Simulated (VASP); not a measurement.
Crystal: TaCo.

```
Ta Co
1.0
     3.06840    0.00000    0.00000
     0.00000    3.06840    0.00000
     0.00000    0.00000    3.06840
Ta Co
1 1
Direct
  0.00000 0.00000 0.00000
  0.50000 0.50000 0.50000
```

The cell comes from a database or a generator and needn't be the stable form of this composition.

- Program: VASP 6.6.1
- Task: relaxation of cell and atoms
- Functional: PBEsol
- Potentials or basis: VASP PAW PBE potentials, release 64 (Ta_pv, Co)
- Cutoff: 600 eV
- k mesh: 8 × 8 × 8
- Occupations: fermi-dirac, width 0.05 eV
- Spin: collinear spin, ferromagnetic start
- Starting moments: [0.0, 2.0] μB

At the start: pressure -10.8 GPa; volume 14.44 Å³/atom.

How do energy, volume and symmetry change on relaxing?

Over 4 steps the energy falls by 17.7 meV/atom and the volume is 13.84 Å³/atom (-4.2 %); space group Pm-3m (No. 221, to 0.05 Å); moment 0.71 μB per cell.

The path:
```
step  energy change (eV)  largest force (eV/Å)  pressure (GPa)  volume (Å³)
   1              0.0000                0.0000          -10.79        28.89
   2              0.1964                0.0000           30.48        25.01
   3             -0.0353                0.0000           -0.36        27.72
   4             -0.0354                0.0000           -0.02        27.68
```

Final structure:
```
Ta Co
1.0
     3.02496    0.00000    0.00000
     0.00000    3.02496    0.00000
     0.00000    0.00000    3.02496
Ta Co
1 1
Direct
  0.00000 0.00000 0.00000
  0.50000 0.50000 0.50000
```

Caveat: the PAW data sets were made with another functional, which shifts forces and pressure a little.

Run time: the PBEsol cell relaxation behind this (2 atoms in its input) took 2.7 min of wall time on one MPI rank of Intel Xeon 6975P-C (Granite Rapids). The command was `mpirun -np 1 vasp_std > vasp.out`. The host was shared, so the time is rough.
